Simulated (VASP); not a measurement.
# HfAu2 (I4/mmm) in VASP: a series of runs

The runs below take HfAu2 through single point, with PBEsol.

Everything below comes from runs of VASP 6.6.1. Logs are shortened: lines on timing, memory, paths and dates and some standing lists are left out, and cuts for length are marked.

## Step 1: The cell of the first run

The structure is tetragonal, space group I4/mmm (No. 139). The conventional cell has a = 3.525 Å, b = 3.525 Å, c = 8.671 Å, α = 90.00°, β = 90.00°, γ = 90.00°. Hf (site symmetry 4/mmm) has 10 Au at 2.88 to 2.89 Å and 4 Hf at 3.53 Å within 3.8 Å. Au (site symmetry 4mm) has 9 Au at 2.87 to 3.53 Å and 5 Hf at 2.88 to 2.89 Å within 3.8 Å.

## Step 2: Single point, PBEsol

INCAR

```
  PREC = Accurate
  ENCUT = 520
  EDIFF = 1E-7
  ISMEAR = 0
  SIGMA = 0.1
  LREAL = False
  LASPH = True
  NELM = 100
  ALGO = Normal
  ISIF = 2
  LWAVE = False
  LCHARG = False
  GGA = PS
  NBANDS = 23
```

KPOINTS

```
regular mesh
0
Gamma
  16 16 16
```

POSCAR

```
HfAu2
1.0
   -1.7625028877      1.7625028877      4.3353140889
    1.7625028877     -1.7625028877      4.3353140889
    1.7625028877      1.7625028877     -4.3353140889
Hf Au
1 2
Direct
    0.0000000000      0.0000000000      0.0000000000
    0.6678875144      0.6678875144      0.0000000000
    0.3321124856      0.3321124856      0.0000000000
```

Potentials or basis: VASP PAW PBE potentials, release 64 (Hf_pv, Au).

The run is started by

```
$ cat potpaw_PBE.64/Hf_pv/POTCAR potpaw_PBE.64/Au/POTCAR > POTCAR
$ mpirun -np 1 vasp_std > vasp.out
```

OUTCAR:

```text
PREC = Accurate
   ENCUT = 520
   EDIFF = 1E-7
   ISMEAR = 0
   LREAL = False
   LASPH = True
   NELM = 100
   ISIF = 2
   GGA = PS

 ion  position               nearest neighbor table
   1  0.000  0.000  0.000-   2 2.88   3 2.88   2 2.89   2 2.89   3 2.89   3 2.89   2 2.89   2 2.89
                             3 2.89   3 2.89
   2  0.668  0.668  0.000-   3 2.87   3 2.87   3 2.87   3 2.87   1 2.88   1 2.89   1 2.89   1 2.89
                             1 2.89   3 2.91
   3  0.332  0.332  0.000-   2 2.87   2 2.87   2 2.87   2 2.87   1 2.88   1 2.89   1 2.89   1 2.89
                             1 2.89   2 2.91

  LATTYP: Found a body centered tetragonal cell.
 ALAT       =     3.5250057754
 C/A-ratio  =     2.4597486445

  Lattice vectors:

 A1 = (  -1.7625028877,   1.7625028877,   4.3353140889)
 A2 = (   1.7625028877,  -1.7625028877,   4.3353140889)
 A3 = (   1.7625028877,   1.7625028877,  -4.3353140889)

Analysis of symmetry for initial positions (statically):
=====================================================================
 Subroutine PRICEL returns:
 Original cell was already a primitive cell.

 Routine SETGRP: Setting up the symmetry group for a
 body centered tetragonal supercell.

 Subroutine GETGRP returns: Found 16 space group operations
 (whereof 16 operations were pure point group operations)
 out of a pool of 16 trial point group operations.

The static configuration has the point symmetry D_4h.

Analysis of symmetry for dynamics (positions and initial velocities):
=====================================================================
 Subroutine PRICEL returns:
 Original cell was already a primitive cell.

 Routine SETGRP: Setting up the symmetry group for a
 body centered tetragonal supercell.

 Subroutine GETGRP returns: Found 16 space group operations
 (whereof 16 operations were pure point group operations)
 out of a pool of 16 trial point group operations.

The dynamic configuration has the point symmetry D_4h.

 Subroutine INISYM returns: Found 16 space group operations
 (whereof 16 operations are pure point group operations),
 and found     1 'primitive' translations

----------------------------------------------------------------------------------------

                                     Primitive cell

  volume of cell :      53.8692

  direct lattice vectors                    reciprocal lattice vectors
    -1.762502888  1.762502888  4.335314089     0.000000000  0.283687478  0.115331897
     1.762502888 -1.762502888  4.335314089     0.283687478  0.000000000  0.115331897
     1.762502888  1.762502888 -4.335314089     0.283687478  0.283687478  0.000000000

  length of vectors
     5.000778050  5.000778050  5.000778050     0.306235256  0.306235256  0.401194680

  position of ions in fractional coordinates (direct lattice)
     0.000000000  0.000000000  0.000000000
     0.667887514  0.667887514  0.000000000
     0.332112486  0.332112486  0.000000000

  ion indices of the primitive-cell ions
   primitive index   ion index
                 1           1
                 2           2
                 3           3

----------------------------------------------------------------------------------------

 KPOINTS: regular mesh

Automatic generation of k-mesh.
 Grid dimensions read from file:
 generate k-points for:   16   16   16

 Generating k-lattice:

  Cartesian coordinates                     Fractional coordinates (reciprocal lattice)
     0.000000000  0.017730467  0.007208244     0.062500000 -0.000000000  0.000000000
     0.017730467  0.000000000  0.007208244    -0.000000000  0.062500000  0.000000000
     0.017730467  0.017730467  0.000000000     0.000000000  0.000000000  0.062500000

  Length of vectors
     0.019139703  0.019139703  0.025074667

  Shift w.r.t. Gamma in fractional coordinates (k-lattice)
     0.000000000  0.000000000  0.000000000

 Subroutine IBZKPT returns following result:
 ===========================================

 Found    349 irreducible k-points:

 Following reciprocal coordinates:
            Coordinates               Weight
  0.000000  0.000000  0.000000      1.000000
  0.062500 -0.000000  0.000000      8.000000
  0.125000 -0.000000  0.000000      8.000000
  0.187500 -0.000000  0.000000      8.000000
  0.250000 -0.000000  0.000000      8.000000
  0.312500 -0.000000  0.000000      8.000000
[... 16 lines left out ...]
 -0.125000  0.062500 -0.000000     16.000000
 -0.062500  0.062500  0.000000      4.000000
 [... further k-points ...]
   k-points           NKPTS =    349   k-points in BZ     NKDIM =    349   number of bands    NBANDS=     23
   number of dos      NEDOS =    301   number of ions     NIONS =      3
   total plane-waves  NPLWV =  64000
   dimension x,y,z NGX =    40 NGY =   40 NGZ =   40
   dimension x,y,z NGXF=    80 NGYF=   80 NGZF=   80
   ions per type =               1   2
   NGX,Y,Z   is equivalent  to a cutoff of  13.30, 13.30, 13.30 a.u.
   NGXF,Y,Z  is equivalent  to a cutoff of  26.60, 26.60, 26.60 a.u.
 SYSTEM =  unknown system
   PREC   = accura    normal or accurate (medium, high low for compatibility)
   ISTART =      0    job   : 0-new  1-cont  2-samecut
   ICHARG =      2    charge: 1-file 2-atom 10-const
   ISPIN  =      1    spin polarized calculation?
   LNONCOLLINEAR =      F non collinear calculations
   LSORBIT =      F    spin-orbit coupling
   LASPH  =      T    aspherical Exc in radial PAW
   ENCUT  =  520.0 eV  38.22 Ry    6.18 a.u.   9.30  9.30  9.30*2*pi/ulx,y,z
   NELM   =    100;   NELMIN=  2; NELMDL= -5     # of ELM steps
   EDIFF  = 0.1E-06   stopping-criterion for ELM
   LREAL  =      F    real-space projection
   EDIFFG = 0.1E-05   stopping-criterion for IOM
   NSW    =      0    number of steps for IOM
   IBRION =     -1    ionic relax: 0-MD 1-quasi-New 2-CG
   NFREE  =      0    steps in history (QN), initial steepest desc. (CG)
   ISIF   =      2    stress and relaxation
   ISYM   =      2    0-nonsym 1-usesym 2-fastsym
   POTIM  = 0.5000    time-step for ionic-motion
   TEBEG  =    0.0;   TEEND  =   0.0 temperature during run
   PSTRESS=    0.0 pullay stress
   NELECT =      32.0000    total number of electrons
   NUPDOWN=      -1.0000    fix difference up-down
   EMIN   =  10.00;   EMAX   =-10.00  energy-range for DOS
   EFERMI =   0.00;   METHOD = LEGACY
   ISMEAR =     0;   SIGMA  =   0.10  broadening in eV -4-tet -1-fermi 0-gaus
   EFERMI_NEDOS =   21; number of points for ismear=-14 and -15
   IALGO  =     38    algorithm
   IMIX   =      4    mixing-type and parameters
     AMIX     =   0.40;   BMIX     =  1.00
     AMIX_MAG =   1.60;   BMIX_MAG =  1.00
  volume/ion in A,a.u.               =      17.96       121.18
  Fermi-wavevector in a.u.,A,eV,Ry     =   1.376189  2.600620 25.768021  1.893896
  Thomas-Fermi vector in A             =   2.501456
   LORBIT       =      0    0 simple, 1 ext, 2 COOP (PROOUT), +10 PAW based schemes
   GGA     = PS    functional components
   LHFCALC =     F    Hartree Fock is set to
   AEXX    =    0.0000 exact exchange contribution
   IVDW    =     0    specifies the selected vdW correction
   LEPSILON=     F    determine dielectric tensor
   LRPA    =     F    only Hartree local field effects (RPA)
 non-spin polarized calculation
 Gauss-broadening in eV      SIGMA  =   0.10
  energy-cutoff  :      520.00
  volume of cell :       53.87
 maximum number of plane-waves:      1493
 NGX is ok and might be reduce to    40
   NGX = 19   NGY = 19   NGZ = 19

 number of electron      32.0000001 magnetization

 Free energy of the ion-electron system (eV)
  ---------------------------------------------------
  ext. energy  EPLUGINS =         0.00000000
  ---------------------------------------------------
  free energy    TOTEN  =       -20.22727334 eV

  energy without entropy =      -20.21932872  energy(sigma->0) =      -20.22330103

 E-fermi :   8.9354     XC(G=0): -12.5635

 val. band max:        8.9301048397   @ k =  -0.1250   0.3125   0.1250
 cond. band min:       8.9378843132   @ k =  -0.3750  -0.3750   0.1875
 fundamental gap:      0.0077794735
 Fermi energy:         8.9354017092

 k-point     1 :       0.0000    0.0000    0.0000
  band No.  band energies     occupation
      1     -22.7532      2.00000
      2     -22.6705      2.00000
      3     -22.6705      2.00000
      4      -1.3243      2.00000
      5       2.0809      2.00000
      6       2.7033      2.00000
[... 15 lines left out ...]
     22      18.2117      0.00000
     23      18.6199      0.00000

 k-point     2 :       0.0625   -0.0000    0.0000
  band No.  band energies     occupation
      1     -22.7526      2.00000
      2     -22.6765      2.00000
      3     -22.6701      2.00000
      4      -1.2478      2.00000
      5       2.0872      2.00000
      6       2.6826      2.00000
[... 15 lines left out ...]
     22      17.5091      0.00000
     23      17.9382      0.00000

 k-point     3 :       0.1250   -0.0000    0.0000
  band No.  band energies     occupation
      1     -22.7511      2.00000
      2     -22.6936      2.00000
      3     -22.6688      2.00000
      4      -1.0217      2.00000
      5       2.0909      2.00000
      6       2.6485      2.00000
[... 15 lines left out ...]
     22      16.3202      0.00000
     23      17.0488      0.00000

 k-point     4 :       0.1875   -0.0000    0.0000
  band No.  band energies     occupation
      1     -22.7488      2.00000
      2     -22.7189      2.00000
      3     -22.6669      2.00000
      4      -0.6568      2.00000
      5       2.0542      2.00000
      6       2.4391      2.00000
[... 15 lines left out ...]
     22      15.6160      0.00000
     23      16.4410      0.00000

 k-point     5 :       0.2500   -0.0000    0.0000
  band No.  band energies     occupation
      1     -22.7502      2.00000
      2     -22.7446      2.00000
      3     -22.6647      2.00000
      4      -0.1734      2.00000
      5       1.9117      2.00000
      6       2.2352      2.00000
[... 15 lines left out ...]
     22      15.5745      0.00000
     23      16.3648      0.00000

 k-point     6 :       0.3125   -0.0000    0.0000
  band No.  band energies     occupation
      1     -22.7786      2.00000
      2     -22.7428      2.00000
      3     -22.6625      2.00000
      4       0.3925      2.00000
      5       1.6695      2.00000
      6       2.1760      2.00000
[... 15 lines left out ...]
     22      15.7166      0.00000
     23      16.7892      0.00000

 k-point     7 :       0.3750   -0.0000    0.0000
  band No.  band energies     occupation
      1     -22.8034      2.00000
      2     -22.7405      2.00000
      3     -22.6606      2.00000
      4       0.9725      2.00000
      5       1.4560      2.00000
      6       2.1898      2.00000
[... 353 lines left out ...]
     22      15.3649      0.00000
     23      16.5227      0.00000

 k-point    21 :      -0.2500    0.0625   -0.0000
  band No.  band energies     occupation
      1     -22.7491      2.00000
      2     -22.7441      2.00000
      3     -22.6706      2.00000
      4      -0.1958      2.00000
      5       1.9773      2.00000
      6       2.2233      2.00000
[... 15 lines left out ...]
     22      15.3255      0.00000
     23      16.1320      0.00000

 k-point    22 :      -0.1875    0.0625   -0.0000
  band No.  band energies     occupation
      1     -22.7478      2.00000
      2     -22.7185      2.00000
      3     -22.6729      2.00000
      4      -0.6550      2.00000
      5       2.1124      2.00000
      6       2.4109      2.00000
[... 15 lines left out ...]
     22      15.7562      0.00000
     23      15.9972      0.00000

 k-point    23 :      -0.1250    0.0625   -0.0000
  band No.  band energies     occupation
      1     -22.7502      2.00000
      2     -22.6932      2.00000
      3     -22.6748      2.00000
      4      -0.9943      2.00000
      5       2.1382      2.00000
      6       2.5976      2.00000
[... 15 lines left out ...]
     22      16.2757      0.00000
     23      16.7474      0.00000

 k-point    24 :      -0.0625    0.0625    0.0000
  band No.  band energies     occupation
      1     -22.7519      2.00000
      2     -22.6764      2.00000
      3     -22.6758      2.00000
      4      -1.1951      2.00000
      5       2.1135      2.00000
      6       2.6768      2.00000
[... 15 lines left out ...]
     22      17.1394      0.00000
     23      17.6155      0.00000

 [... further k-points ...]

------------------------ aborting loop because EDIFF is reached ----------------------------------------

  FORCE on cell =-STRESS in cart. coord.  units (eV):
  Direction    XX          YY          ZZ          XY          YZ          ZX
  --------------------------------------------------------------------------------------
  -------------------------------------------------------------------------------------
  Total       -0.3135965     -0.3135965     -0.3734999      0.0000000      0.0000000      0.0000000
  in kB       -9.3269912     -9.3269912    -11.1086373      0.0000000      0.0000000      0.0000000
  external PRESSURE =      -9.9208732 kB  Pullay stress =       0.0000000 kB

 VOLUME and BASIS-vectors are now :
 -----------------------------------------------------------------------------
  energy-cutoff  :      520.00
  volume of cell :       53.87
      direct lattice vectors                 reciprocal lattice vectors
    -1.762502888  1.762502888  4.335314089     0.000000000  0.283687478  0.115331897
     1.762502888 -1.762502888  4.335314089     0.283687478  0.000000000  0.115331897
     1.762502888  1.762502888 -4.335314089     0.283687478  0.283687478  0.000000000

 POSITION                                       TOTAL-FORCE (eV/Angst)
 -----------------------------------------------------------------------------------
      0.00000      0.00000      0.00000        -0.000000     -0.000000      0.000000
      0.00000      0.00000      5.79100        -0.000000     -0.000000     -0.031125
      0.00000      0.00000      2.87962         0.000000      0.000000      0.031125
 -----------------------------------------------------------------------------------
    total drift:                                0.000000      0.000000     -0.000000

  FREE ENERGIE OF THE ION-ELECTRON SYSTEM (eV)
  ---------------------------------------------------
  free  energy   TOTEN  =       -20.2272733423 eV

  energy  without entropy=      -20.2193287217  energy(sigma->0) =      -20.22330103
```

It took 7.1 min on 1 thread of AMD EPYC 9R45 (Zen 5), shared host; peak memory 0.53 GiB.

What came out:

- Free energy: -20.2273 eV
- Pressure: -1.0 GPa
- Largest force: 0.031 eV/Å
- Band gap on the k mesh: zero (bands 16 and 17 overlap by 0.50 eV)

Forces on the atoms (eV/Å):
```
Hf   0.000  0.000  0.000
Au   0.000  0.000 -0.031
Au   0.000  0.000  0.031
```

Levels at points of the mesh, in eV from the Fermi level:
```
           k point  band 14  band 15  band 16  band 17  band 18  band 19
(0.00, 0.00, 0.00)    -3.98    -2.33     0.09     0.39     0.39     1.41
(0.50, 0.00, 0.00)    -3.88    -3.22    -0.45    -0.40     1.10     1.60
(0.50, 0.50, 0.00)    -3.83    -2.62    -1.74     0.81     0.82     1.36
(0.50, 0.50, 0.50)    -4.44    -3.65    -0.09     2.35     2.37     2.37
```

Caveat: the PAW data sets were made with another functional, which shifts forces and pressure a little; spin-orbit coupling is left out, which moves the levels of the heavy elements.

(Part 1 of 3 ends here.)
